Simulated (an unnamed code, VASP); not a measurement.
# MoAs2: VASP beside the unnamed code

Wanted: the spread between two codes on one cell, functional and k mesh. The cell is taken from a series of runs on this material, whose earlier steps may have relaxed, scaled, displaced or heated it; both programs get it as it stands.

Main program and level: unnamed code; plane waves, with VASP 6.6.1 beside it; BLYP with D3(BJ).

### Step 1. Starting point

The structure is monoclinic, space group C2/m (No. 12). The conventional cell has a = 9.070 Å, b = 3.325 Å, c = 7.749 Å, α = 90.00°, β = 119.36°, γ = 90.00°. Nearest to Mo lie 8 As at 2.58 to 2.74 Å. Nearest to As lie 1 As at 2.44 Å and 3 Mo at 2.58 to 2.59 Å. Nearest to As lie 5 Mo at 2.61 to 2.74 Å and 3 As at 2.93 to 2.95 Å. Farther neighbours are not listed.

Coordinates:

```cif
data_structure
_symmetry_space_group_name_H-M 'P 1'
_symmetry_Int_Tables_number 1
_cell_length_a 4.8300
_cell_length_b 4.8300
_cell_length_c 7.7487
_cell_angle_alpha 117.410
_cell_angle_beta 117.410
_cell_angle_gamma 40.261
_cell_volume 101.82
loop_
_atom_site_label
_atom_site_type_symbol
_atom_site_fract_x
_atom_site_fract_y
_atom_site_fract_z
_atom_site_occupancy
Mo1 Mo 0.34597 0.34597 0.29767 1
Mo2 Mo 0.65403 0.65403 0.70233 1
As3 As 0.64568 0.64568 0.03167 1
As4 As 0.35432 0.35432 0.96833 1
As5 As 0.90290 0.90290 0.60516 1
As6 As 0.09710 0.09710 0.39484 1
```

### Step 2. VASP: relaxation of cell and atoms, BLYP with D3(BJ)

The relaxed volume is the usual yardstick between codes: in a stiff, nearly cubic crystal its relative difference is about their pressure difference at one cell divided by the bulk modulus.

Lines of VASP's logs that name or quote its potential files are left out.

Contents of INCAR:

```
SYSTEM = MoAs2
PREC = Accurate
ENCUT = 500
EDIFF = 1E-07
NELM = 120
ISMEAR = 0
SIGMA = 0.1
LREAL = .FALSE.
ALGO = Normal
GGA = B5
ALDAX = 1
AGGAX = 1
AGGAC = 1
ALDAC = 0
IVDW = 12
VDW_S6 = 1
VDW_S8 = 2.6996
VDW_A1 = 0.4298
VDW_A2 = 4.2359
NBANDS = 30
LASPH = .TRUE.
LORBIT = 11
LWAVE = .FALSE.
LCHARG = .FALSE.
ISIF = 3
IBRION = 2
NSW = 80
EDIFFG = -0.005
GGA_COMPAT = .FALSE.
NELMIN = 4
KPAR = 2
```

Contents of POSCAR:

```
MoAs2
1.0
    4.5349750000     -1.6622960000      0.0000000000
    4.5349750000      1.6622960000      0.0000000000
   -3.7992660000      0.0000000000      6.7533410000
Mo As
2 4
Direct
    0.3459694792      0.3459694792      0.2976732554
    0.6540305208      0.6540305208      0.7023267446
    0.6456826823      0.6456826823      0.0316736560
    0.3543174279      0.3543174279      0.9683263440
    0.9028954160      0.9028954160      0.6051609122
    0.0971046322      0.0971046322      0.3948389397
```

Contents of KPOINTS:

```
Automatic mesh
0
Gamma
10 10 6
0 0 0
```

Potentials, in the order of the species: Mo_sv and As (PBE family, release 64).

Run with:

```console
$ mpirun -np 2 vasp_std
```

Numbers of over 12 decimals in the logs are rounded to 6 here.

Output:

```text
[banner, memory and clock lines left out]
running    2 mpi-ranks, on    1 nodes
 distrk:  each k-point on    1 cores,    2 groups
 distr:  one band on    1 cores,    1 groups

 POSCAR found type information on POSCAR MoAs
 POSCAR found :  2 types and       6 ions
|                                                                             |
|               ----> ADVICE to this user running VASP <----                  |
|                                                                             |
|     You enforced a specific xc type in the INCAR file but a different       |
|     [... a line on the potential file left out ...]
|     I HOPE YOU KNOW WHAT YOU ARE DOING!                                     |
|                                                                             |

 LDA part: xc-table for (Slater(with rela. corr.)+VWN5), standard interpolation
 POSCAR, INCAR and KPOINTS ok, starting setup
 FFT: planning ... GRIDC
 FFT: planning ... GRID_SOFT
 FFT: planning ... GRID
 WAVECAR not read
 entering main loop
       N       E                     dE             d eps       ncg     rms          rms(c)
DAV:   1     0.386109470944E+03    0.38611E+03   -0.26171E+04 11584   0.146E+03
DAV:   2    -0.162621772194E+02   -0.40237E+03   -0.38750E+03 12092   0.373E+02
DAV:   3    -0.363228109976E+02   -0.20061E+02   -0.19257E+02 13574   0.691E+01
DAV:   4    -0.367218326176E+02   -0.39902E+00   -0.39433E+00 12524   0.885E+00
DAV:   5    -0.367302601943E+02   -0.84276E-02   -0.84173E-02 13152   0.114E+00    0.213E+01
DAV:   6    -0.359573203974E+02    0.77294E+00   -0.11737E+01 12176   0.179E+01    0.575E+00
DAV:   7    -0.355248897726E+02    0.43243E+00   -0.43805E+00 12144   0.110E+01    0.611E+00
DAV:   8    -0.354006276138E+02    0.12426E+00   -0.49537E-01 12088   0.434E+00    0.124E+00
DAV:   9    -0.354021845762E+02   -0.15570E-02   -0.71978E-02 13656   0.123E+00    0.423E-01
DAV:  10    -0.354016042531E+02    0.58032E-03   -0.84055E-03 12584   0.544E-01    0.846E-02
DAV:  11    -0.354016552991E+02   -0.51046E-04   -0.63391E-04 12748   0.153E-01    0.234E-02
DAV:  12    -0.354016621035E+02   -0.68043E-05   -0.46399E-05 12090   0.384E-02    0.156E-02
DAV:  13    -0.354016629834E+02   -0.87990E-06   -0.84348E-06 13436   0.145E-02    0.368E-03
DAV:  14    -0.354016631498E+02   -0.16649E-06   -0.11039E-06 11246   0.613E-03    0.849E-04
DAV:  15    -0.354016630620E+02    0.87841E-07   -0.73357E-08  7512   0.168E-03
   1 F= -.43250284E+02 E0= -.43244401E+02  d E =-.432503E+02
[... from here on, the cycles between the ionic steps are left out ...]
   2 F= -.43260781E+02 E0= -.43254939E+02  d E =-.104978E-01
   3 F= -.43260798E+02 E0= -.43254958E+02  d E =-.105145E-01
   4 F= -.43261590E+02 E0= -.43255744E+02  d E =-.791888E-03
   5 F= -.43262378E+02 E0= -.43256529E+02  d E =-.157967E-02
   6 F= -.43262927E+02 E0= -.43257090E+02  d E =-.548886E-03
   7 F= -.43263015E+02 E0= -.43257187E+02  d E =-.636825E-03
   8 F= -.43263265E+02 E0= -.43257406E+02  d E =-.250827E-03
   9 F= -.43263266E+02 E0= -.43257407E+02  d E =-.250940E-03
 curvature:  -0.87 expect dE=-0.194E-04 dE for cont linesearch -0.624E-09
 trial: gam= 0.03890 g(F)=  0.176E-04 g(S)=  0.465E-05 ort = 0.786E-06 (trialstep = 0.103E+01)
 search vector abs. value=  0.236E-04
 bond charge predicted
       N       E                     dE             d eps       ncg     rms          rms(c)
DAV:   1    -0.353472586184E+02    0.10654E-02   -0.24929E-03 10320   0.384E-01    0.342E-02
DAV:   2    -0.353472501501E+02    0.84683E-05   -0.15183E-04 12384   0.829E-02    0.139E-02
DAV:   3    -0.353472460612E+02    0.40889E-05   -0.15477E-05 12592   0.222E-02    0.746E-03
DAV:   4    -0.353472451375E+02    0.92374E-06   -0.39453E-06 12284   0.137E-02    0.151E-03
DAV:   5    -0.353472452639E+02   -0.12645E-06   -0.21720E-07  9504   0.260E-03    0.125E-03
DAV:   6    -0.353472453537E+02   -0.89750E-07   -0.17554E-08  6054   0.908E-04
  10 F= -.43263278E+02 E0= -.43257418E+02  d E =-.125057E-04
 trial-energy change:   -0.000013  1 .order   -0.000012   -0.000023   -0.000002
 step:   1.1321(harm=  1.1321)  dis= 0.00062  next Energy=   -43.263278 (dE=-0.126E-04)
 reached required accuracy - stopping structural energy minimisation
```

Parts of OUTCAR (step 2):

```text
ion  position               nearest neighbor table
   1  0.346  0.346  0.298-   3 2.58   3 2.58   4 2.59   6 2.61   6 2.61   6 2.71   5 2.74   5 2.74
                             2 3.01
   2  0.654  0.654  0.702-   4 2.58   4 2.58   3 2.59   5 2.61   5 2.61   5 2.71   6 2.74   6 2.74
                             1 3.01
   3  0.646  0.646  0.032-   4 2.44   1 2.58   1 2.58   2 2.59   4 2.74   4 2.74
   4  0.354  0.354  0.968-   3 2.44   2 2.58   2 2.58   1 2.59   3 2.74   3 2.74
   5  0.903  0.903  0.605-   2 2.61   2 2.61   2 2.71   1 2.74   1 2.74
   6  0.097  0.097  0.395-   1 2.61   1 2.61   1 2.71   2 2.74   2 2.74

  LATTYP: Found a base centered monoclinic cell.
 ALAT       =     9.0699500000
 B/A-ratio  =     0.3665502015
 C/A-ratio  =     0.8543244099
 COS(beta)  =    -0.4903114022

 Subroutine GETGRP returns: Found  4 space group operations
 (whereof  4 operations were pure point group operations)

The static configuration has the point symmetry C_2h.

 Found    172 irreducible k-points:

   k-points           NKPTS =    172   k-points in BZ     NKDIM =    172   number of bands    NBANDS=     30

   dimension x,y,z NGX =    36 NGY =   36 NGZ =   60
   dimension x,y,z NGXF=    72 NGYF=   72 NGZF=  120

   ENCUT  =  500.0 eV  36.75 Ry    6.06 a.u.   8.81  8.81 14.13*2*pi/ulx,y,z

   NELECT =      48.0000    total number of electrons

 k-points in reciprocal lattice and weights: Automatic mesh
   0.00000000  0.00000000  0.00000000       0.002
   0.10000000 -0.00000000  0.00000000       0.007
   0.20000000 -0.00000000  0.00000000       0.007
   0.30000000  0.00000000  0.00000000       0.007
   0.40000000  0.00000000  0.00000000       0.007
   0.50000000  0.00000000  0.00000000       0.003
   0.10000000  0.10000000  0.00000000       0.003
   0.20000000  0.10000000  0.00000000       0.007
   0.30000000  0.10000000 -0.00000000       0.007
[...]
-0.40000000  0.40000000  0.50000000       0.003
   0.50000000  0.50000000  0.50000000       0.002

 Edisp (eV)   -7.91494

 average (electrostatic) potential at core
       1 -72.4741       2 -72.4741       3 -46.0074       4 -46.0074       5 -45.8068
       6 -45.8068

 E-fermi :   9.6354

 k-point     1 :       0.0000    0.0000    0.0000
  band No.  band energies     occupation
    ...
     20       7.0815      2.00000
     21       7.5825      2.00000
     22       7.6531      2.00000
     23       8.4788      2.00000
     24       9.2138      2.00000
     25       9.9167      0.00007
     26      11.1771      0.00000
     27      11.5449      0.00000
     28      12.1367      0.00000
     29      12.2845      0.00000
    ...

 k-point     2 :       0.1000   -0.0000    0.0000
  band No.  band energies     occupation
    ...
     20       7.0716      2.00000
     21       7.2475      2.00000
     22       7.5767      2.00000
     23       8.4239      2.00000
     24       9.3760      1.99976
     25      10.1240      0.00000
     26      10.7308      0.00000
     27      11.3717      0.00000
     28      11.6806      0.00000
     29      12.3182      0.00000
    ...

 k-point     3 :       0.2000   -0.0000    0.0000
  band No.  band energies     occupation
    ...
     20       6.9594      2.00000
     21       7.1109      2.00000
     22       7.4832      2.00000
     23       8.1548      2.00000
     24       9.6361      0.99284
     25       9.8351      0.00476
     26      10.5596      0.00000
     27      11.0672      0.00000
     28      11.5233      0.00000
     29      12.1477      0.00000
    ...

 Edisp (eV)   -7.91603

  Total       0.00738     0.01145     0.00771     0.00000     0.00000     0.00672
  in kB       0.11701     0.18165     0.12231     0.00000     0.00000     0.10655
  external pressure =        0.14 kB  Pullay stress =        0.00 kB

  energy-cutoff  :      500.00
  volume of cell :      100.99
      direct lattice vectors                 reciprocal lattice vectors
     4.537804412 -1.656761024  0.014163893     0.109991859 -0.301793676  0.062020745
     4.537804412  1.656761024  0.014163893     0.109991859  0.301793676  0.062020745
    -3.780573679  0.000000000  6.704729612    -0.000464721  0.000000000  0.148886405

 POSITION                                       TOTAL-FORCE (eV/Angst)
 -----------------------------------------------------------------------------------
      2.00796      0.00000      2.00993        -0.000892      0.000000      0.000725
      3.28708      0.00000      4.72313         0.000892      0.000000     -0.000725
      5.72916      0.00000      0.23529         0.000398      0.000000      0.002397
     -0.43413      0.00000      6.49777        -0.000398      0.000000     -0.002397
      5.89542      0.00000      4.10560        -0.000665      0.000000     -0.001047
     -0.60039      0.00000      2.62746         0.000665      0.000000      0.001047
 -----------------------------------------------------------------------------------
    total drift:                               -0.000170     -0.000000      0.000188

  FREE ENERGIE OF THE ION-ELECTRON SYSTEM (eV)
  ---------------------------------------------------
  free  energy   TOTEN  =       -43.2632780273 eV

  energy  without entropy=      -43.2515575030  energy(sigma->0) =      -43.25741777

 reached required accuracy - stopping structural energy minimisation

 total charge
# of ion       s       p       d       tot
------------------------------------------
    1        2.267   6.168   4.091  12.525
    2        2.267   6.168   4.091  12.525
    3        1.252   1.525   0.082   2.859
    4        1.252   1.525   0.082   2.859
    5        1.254   1.498   0.073   2.824
    6        1.254   1.498   0.073   2.824
--------------------------------------------------
tot          9.545  18.382   8.490  36.417

[... 3 further parts left out ...]
```

CONTCAR:

```
MoAs2
   1.00000000000000
     4.5378044121320578   -1.6567610235582642    0.0141638926406740
     4.5378044121320578    1.6567610235582642    0.0141638926406740
    -3.7805736791064608    0.0000000000000000    6.7047296118345745
  Mo              As
     2     4
Direct
     0.3455164138866825    0.3455164138866825    0.2983179193164731
     0.6544835861133176    0.6544835861133176    0.7016820806835269
     0.6447539933314709    0.6447539933314709    0.0323684137733229
     0.3552461168685276    0.3552461168685276    0.9676315862266770
     0.9030808030134543    0.9030808030134543    0.6085282339922290
     0.0969192451865462    0.0969192451865462    0.3914716179077711
```

The run keeps the 4 symmetry operations of its start, so it cannot find a distortion of lower symmetry.

(Continued in part 2 of 2.)

[Lines on the potential files, build, host, timing and source positions are cut from VASP's logs without a mark.]

[Logs are printed without paths, hosts, clocks, repeated set-up lines and the standing remarks that a program may print on its own settings, such as how far it seeks lower states.]

[Hosts, paths, dates, database ids (printed as entryN), source tags and the programs' standing remarks are cut or masked in the printed files.]

[VASP runs that did not converge can be left out without a line of their own.]
